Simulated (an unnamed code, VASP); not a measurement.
# NiS: VASP beside the unnamed code, part 2 of 2

One calculation is typed for both programs; each brings its own data sets. How far apart do they land? The structure shown is the start of the unnamed-code relaxation below; VASP solves that cell, so the two are compared at the walk's first step.

VASP 6.6.1 and the unnamed code.

So far: Starting point; the unnamed code: relaxation, PBE.

## (3) VASP: single point, PBE, start cell

Level of this step: PBE, zero-moment start; plane waves and PAW (Ni, S) (VASP).

The same cell, functional, mesh and smearing now go to VASP, with its own data sets.

Lines of VASP's logs that name or quote its potential files are left out.

Input file INCAR:

```
SYSTEM = NiS
PREC = Accurate
ENCUT = 520
EDIFF = 1E-06
NELM = 200
ISMEAR = -1
SIGMA = 0.05
LREAL = .FALSE.
ALGO = Normal
GGA = PE
NBANDS = 24
ISPIN = 2
MAGMOM = -0 -0 -0 -0
LASPH = .TRUE.
LMAXMIX = 4
LORBIT = 11
LWAVE = .FALSE.
LCHARG = .FALSE.
ISIF = 2
LDIPOL = .TRUE.
IDIPOL = 3
DIPOL = 0.5 0.5 0.323
LVHAR = .TRUE.
GGA_COMPAT = .FALSE.
NELMDL = -8
KPAR = 2
```

Input file POSCAR:

```
NiS
1.0
    3.4740470000      0.0000000000      0.0000000000
    0.0000000000      3.4740470000      0.0000000000
    0.0000000000      0.0000000000     29.2219940000
Ni S
2 2
Direct
    0.5000001439      0.0000000000      0.3228694113
    0.0000000000      0.5000001439      0.3228694113
    0.0000000000      0.0000000000      0.3692556367
    0.5000001439      0.5000001439      0.2764831517
```

Input file KPOINTS:

```
Automatic mesh
0
Gamma
7 7 1
0 0 0
```

Potentials, in the order of the species: Ni and S (PBE family, release 64).

The run is started by

```console
$ mpirun -np 2 vasp_std
```

Numbers of over 12 decimals in the logs are rounded to 6 here.

The log of the run:

```text
[banner, memory and clock lines left out]
running    2 mpi-ranks, on    1 nodes
 distrk:  each k-point on    1 cores,    2 groups
 distr:  one band on    1 cores,    1 groups

 POSCAR found type information on POSCAR NiS
 POSCAR found :  2 types and       4 ions
 LDA part: xc-table for (Slater+PW92), standard interpolation
 POSCAR, INCAR and KPOINTS ok, starting setup
 FFT: planning ... GRIDC
 FFT: planning ... GRID_SOFT
 FFT: planning ... GRID
 WAVECAR not read
 entering main loop
       N       E                     dE             d eps       ncg     rms          rms(c)
DAV:   1     0.221906821981E+03    0.22191E+03   -0.11165E+04   960   0.101E+03
DAV:   2     0.821894923999E+01   -0.21369E+03   -0.20169E+03  1152   0.248E+02
DAV:   3    -0.216618475417E+02   -0.29881E+02   -0.29057E+02  1224   0.948E+01
DAV:   4    -0.228092170537E+02   -0.11474E+01   -0.11421E+01  1184   0.225E+01
DAV:   5    -0.228437126780E+02   -0.34496E-01   -0.34481E-01  1328   0.374E+00
DAV:   6    -0.228449482705E+02   -0.12356E-02   -0.12356E-02  1392   0.647E-01
DAV:   7    -0.228449739799E+02   -0.25709E-04   -0.25709E-04  1408   0.767E-02
DAV:   8    -0.228449743778E+02   -0.39792E-06   -0.39801E-06  1136   0.923E-03    0.215E+01
DAV:   9    -0.259878077934E+02   -0.31428E+01   -0.44151E+01  1264   0.119E+02    0.259E+01
DAV:  10    -0.199409263757E+02    0.60469E+01   -0.13415E+01  1136   0.829E+01    0.783E+00
DAV:  11    -0.201620599336E+02   -0.22113E+00   -0.32033E+00  1504   0.192E+01    0.413E+00
DAV:  12    -0.200061525930E+02    0.15591E+00   -0.56306E-01  1344   0.137E+01    0.822E-01
DAV:  13    -0.200064178920E+02   -0.26530E-03   -0.39436E-02  1232   0.134E+00    0.789E-01
DAV:  14    -0.200053707557E+02    0.10471E-02   -0.13555E-03  1432   0.262E-01    0.536E-01
[...]
DAV:  24    -0.200030136161E+02   -0.23060E-04   -0.44485E-06  1160   0.112E-02    0.333E-03
DAV:  25    -0.200030337401E+02   -0.20124E-04   -0.69395E-07   912   0.506E-03    0.170E-03
DAV:  26    -0.200030455275E+02   -0.11787E-04   -0.36922E-07   904   0.290E-03    0.147E-03
DAV:  27    -0.200030494634E+02   -0.39359E-05   -0.23066E-07   856   0.152E-03    0.141E-03
DAV:  28    -0.200030540952E+02   -0.46318E-05   -0.10936E-07   840   0.127E-03    0.136E-03
DAV:  29    -0.200030571406E+02   -0.30454E-05   -0.75343E-08   848   0.927E-04    0.539E-04
DAV:  30    -0.200030592192E+02   -0.20786E-05   -0.56859E-08   872   0.108E-03    0.573E-04
DAV:  31    -0.200030597000E+02   -0.48079E-06   -0.76646E-09   872   0.797E-04
   1 F= -.20003060E+02 E0= -.19973568E+02  d E =-.589834E-01  mag=     0.0007
```

Hardware: 2 MPI ranks of Intel Xeon Platinum 8488C (Sapphire Rapids), shared host.

Parts of OUTCAR (step 3):

```text
ion  position               nearest neighbor table
   1  0.500  0.000  0.323-   3 2.20   4 2.20   3 2.20   4 2.20   2 2.46   2 2.46   2 2.46   2 2.46

  LATTYP: Found a simple tetragonal cell.
 ALAT       =     3.4740470000
 C/A-ratio  =     8.4115137187

 Subroutine GETGRP returns: Found 16 space group operations
 (whereof  8 operations were pure point group operations)

The static configuration has the point symmetry C_4v.
 The point group associated with its full space group is D_4h.

 Found     10 irreducible k-points:

   k-points           NKPTS =     10   k-points in BZ     NKDIM =     10   number of bands    NBANDS=     24

   dimension x,y,z NGX =    28 NGY =   28 NGZ =  224
   dimension x,y,z NGXF=    56 NGYF=   56 NGZF=  448

   ENCUT  =  520.0 eV  38.22 Ry    6.18 a.u.   6.46  6.46 54.33*2*pi/ulx,y,z

   NELECT =      32.0000    total number of electrons

 k-points in reciprocal lattice and weights: Automatic mesh
   0.00000000  0.00000000  0.00000000       0.020
   0.14285714  0.00000000  0.00000000       0.082
   0.28571429  0.00000000  0.00000000       0.082
   0.42857143  0.00000000  0.00000000       0.082
   0.14285714  0.14285714  0.00000000       0.082
   0.28571429  0.14285714  0.00000000       0.163
   0.42857143  0.14285714  0.00000000       0.163
   0.28571429  0.28571429  0.00000000       0.082
   0.42857143  0.28571429  0.00000000       0.163
   0.42857143  0.42857143  0.00000000       0.082

 dipolmoment           0.000000      0.000000      0.000011 electrons x Angstroem

 average (electrostatic) potential at core
       1 -95.0238       2 -95.0238       3 -95.4150       4 -95.4150

 E-fermi :  -3.0520

 spin component 1
 k-point     1 :       0.0000    0.0000    0.0000
  band No.  band energies     occupation
    ...
     12      -4.2969      1.00000
     13      -4.0179      1.00000
     14      -4.0179      1.00000
     15      -3.5742      0.99997
     16      -3.3396      0.99683
     17      -1.7946      0.00000
     18      -1.7946      0.00000
     19       0.5148      0.00000
     20       1.6174      0.00000
     21       2.0145      0.00000
    ...

 k-point     2 :       0.1429    0.0000    0.0000
  band No.  band energies     occupation
    ...
     12      -4.5054      1.00000
     13      -4.4262      1.00000
     14      -4.2822      1.00000
     15      -3.3441      0.99710
     16      -3.1205      0.79744
     17      -2.3263      0.00000
     18      -1.8239      0.00000
     19       1.0390      0.00000
     20       1.8137      0.00000
     21       2.2795      0.00000
    ...

 k-point     3 :       0.2857    0.0000    0.0000
  band No.  band energies     occupation
    ...
     10      -5.4094      1.00000
     11      -5.1076      1.00000
     12      -4.9238      1.00000
     13      -4.7817      1.00000
     14      -4.7678      1.00000
     15      -2.9547      0.12494
     16      -2.9387      0.09397
     17      -2.9074      0.05253
     18      -1.9340      0.00000
     19       1.8115      0.00000
    ...

 k-point     4 :       0.4286    0.0000    0.0000
  band No.  band energies     occupation
    ...
     11      -5.3468      1.00000
     12      -5.3072      1.00000
     13      -5.1951      1.00000
     14      -5.1932      1.00000
     15      -3.0634      0.55690
     16      -2.9792      0.18905
     17      -2.5334      0.00003
     18      -2.1695      0.00000
     19       1.9895      0.00000
     20       2.5935      0.00000
    ...

 k-point     5 :       0.1429    0.1429    0.0000
  band No.  band energies     occupation
    ...
     11      -4.9923      1.00000
     12      -4.7724      1.00000
     13      -4.5593      1.00000
     14      -4.5263      1.00000
     15      -3.3468      0.99726
     16      -3.0124      0.31152
     17      -2.4848      0.00001
     18      -2.2210      0.00000
     19       1.5267      0.00000
     20       1.9967      0.00000
    ...

 k-point     6 :       0.2857    0.1429    0.0000
  band No.  band energies     occupation
    ...
     12      -5.1370      1.00000
     13      -4.8092      1.00000
     14      -4.7981      1.00000
     15      -3.2690      0.98714
     16      -3.0776      0.62531
     17      -2.9083      0.05345
     18      -2.3484      0.00000
     19       2.0687      0.00000
     20       2.3341      0.00000
     21       3.2973      0.00000
    ...

  Total        4.0131821      4.0131821      0.5785633      0.0000000      0.0000000     -0.0000000
  in kB       18.2313247     18.2313247      2.6283319      0.0000000      0.0000000     -0.0000000
  external PRESSURE =      13.0303271 kB  Pullay stress =       0.0000000 kB

  energy-cutoff  :      520.00
  volume of cell :      352.68
      direct lattice vectors                 reciprocal lattice vectors
     3.474047000  0.000000000  0.000000000     0.287848725  0.000000000  0.000000000
     0.000000000  3.474047000  0.000000000     0.000000000  0.287848725  0.000000000
     0.000000000  0.000000000 29.221994000     0.000000000  0.000000000  0.034220800

 POSITION                                       TOTAL-FORCE (eV/Angst)
 -----------------------------------------------------------------------------------
      1.73702      0.00000      9.43489         0.000000      0.000000     -0.000000
      0.00000      1.73702      9.43489         0.000000     -0.000000     -0.000000
      0.00000      0.00000     10.79039         0.000000     -0.000000      0.219028
      1.73702      1.73702      8.07939         0.000000     -0.000000     -0.219028
 -----------------------------------------------------------------------------------
    total drift:                               -0.000239     -0.000239      0.000880

  FREE ENERGIE OF THE ION-ELECTRON SYSTEM (eV)
  ---------------------------------------------------
  free  energy   TOTEN  =       -20.0030597000 eV

  energy  without entropy=      -19.9440763209  energy(sigma->0) =      -19.97356801

 vacuum level on the upper side and lower side of the slab         2.058         2.058

 total charge
# of ion       s       p       d       tot
------------------------------------------
    1        0.485   0.644   8.427   9.556
    2        0.485   0.644   8.427   9.556
    3        1.351   2.306   0.000   3.657
    4        1.351   2.306   0.000   3.657
--------------------------------------------------
tot          3.672   5.900  16.854  26.425

 magnetization (x)
# of ion       s       p       d       tot
------------------------------------------
    1        0.000   0.000   0.000   0.000
    2        0.000   0.000   0.000   0.000
    3        0.000   0.000   0.000   0.000
    4        0.000   0.000   0.000   0.000
--------------------------------------------------
tot          0.000   0.000   0.001   0.001

[... 6 further parts left out ...]
```

This run allows spin, but its moments start at zero, where symmetry between the spins tends to hold them, although Ni can carry a moment.

## (4) Differences

Known differences besides the potentials themselves: the unnamed code cuts the interaction across the vacuum, VASP repeats the sheet with a dipole correction (LDIPOL); the data sets hold 48 valence electrons in the unnamed code (on its default PAW (the set named soft_2) files) and 32 in VASP; the cutoff is 420 eV in the unnamed code and 520 eV in VASP. Total energies have different zeros and are not compared.

Forces (eV/Å; atoms numbered as in POSCAR):

```
atom       unnamed x, y, z          VASP x, y, z
 Ni1   0.000, 0.000, 0.000   0.000, 0.000, 0.000
 Ni2   0.000, 0.000, 0.000   0.000, 0.000, 0.000
  S3   0.000, 0.000, 0.583   0.000, 0.000, 0.219
  S4  0.000, 0.000, -0.583  0.000, 0.000, -0.219
```

The forces differ by 149 meV/Å r.m.s., which is 166.3 % of the r.m.s. force of 0.089 eV/Å (both taken over all components). Moments aren't recorded for both runs of this pair, so they may hold unlike magnetic states. Where the cell holds vacuum, a pressure given here is an average over it and none of the material.

## (5) Outcome

* r.m.s. force difference (single point, PBE, start cell): 149 meV/Å

In words: The r.m.s. force difference is 149 meV/Å (single point, PBE, start cell), beyond the 12 meV/Å picked in this series as the mark of a large difference. The data sets hold unlike numbers of valence electrons (48 in the unnamed code and 32 in VASP), so part of the differences may come from the potentials. What causes the difference of the single point, PBE, start cell pair stays open here. Such differences can come from data sets, numerical settings and the points named under the comparisons, not from the functional's error against experiment.

[Lines on the potential files, build, host, timing and source positions are cut from VASP's logs without a mark.]

[Logs are printed without paths, hosts, clocks, repeated set-up lines and the standing remarks that a program may print on its own settings, such as how far it seeks lower states.]

[Hosts, paths, dates, database ids (printed as entryN), source tags and the programs' standing remarks are cut or masked in the printed files.]

[VASP runs that did not converge can be left out without a line of their own.]
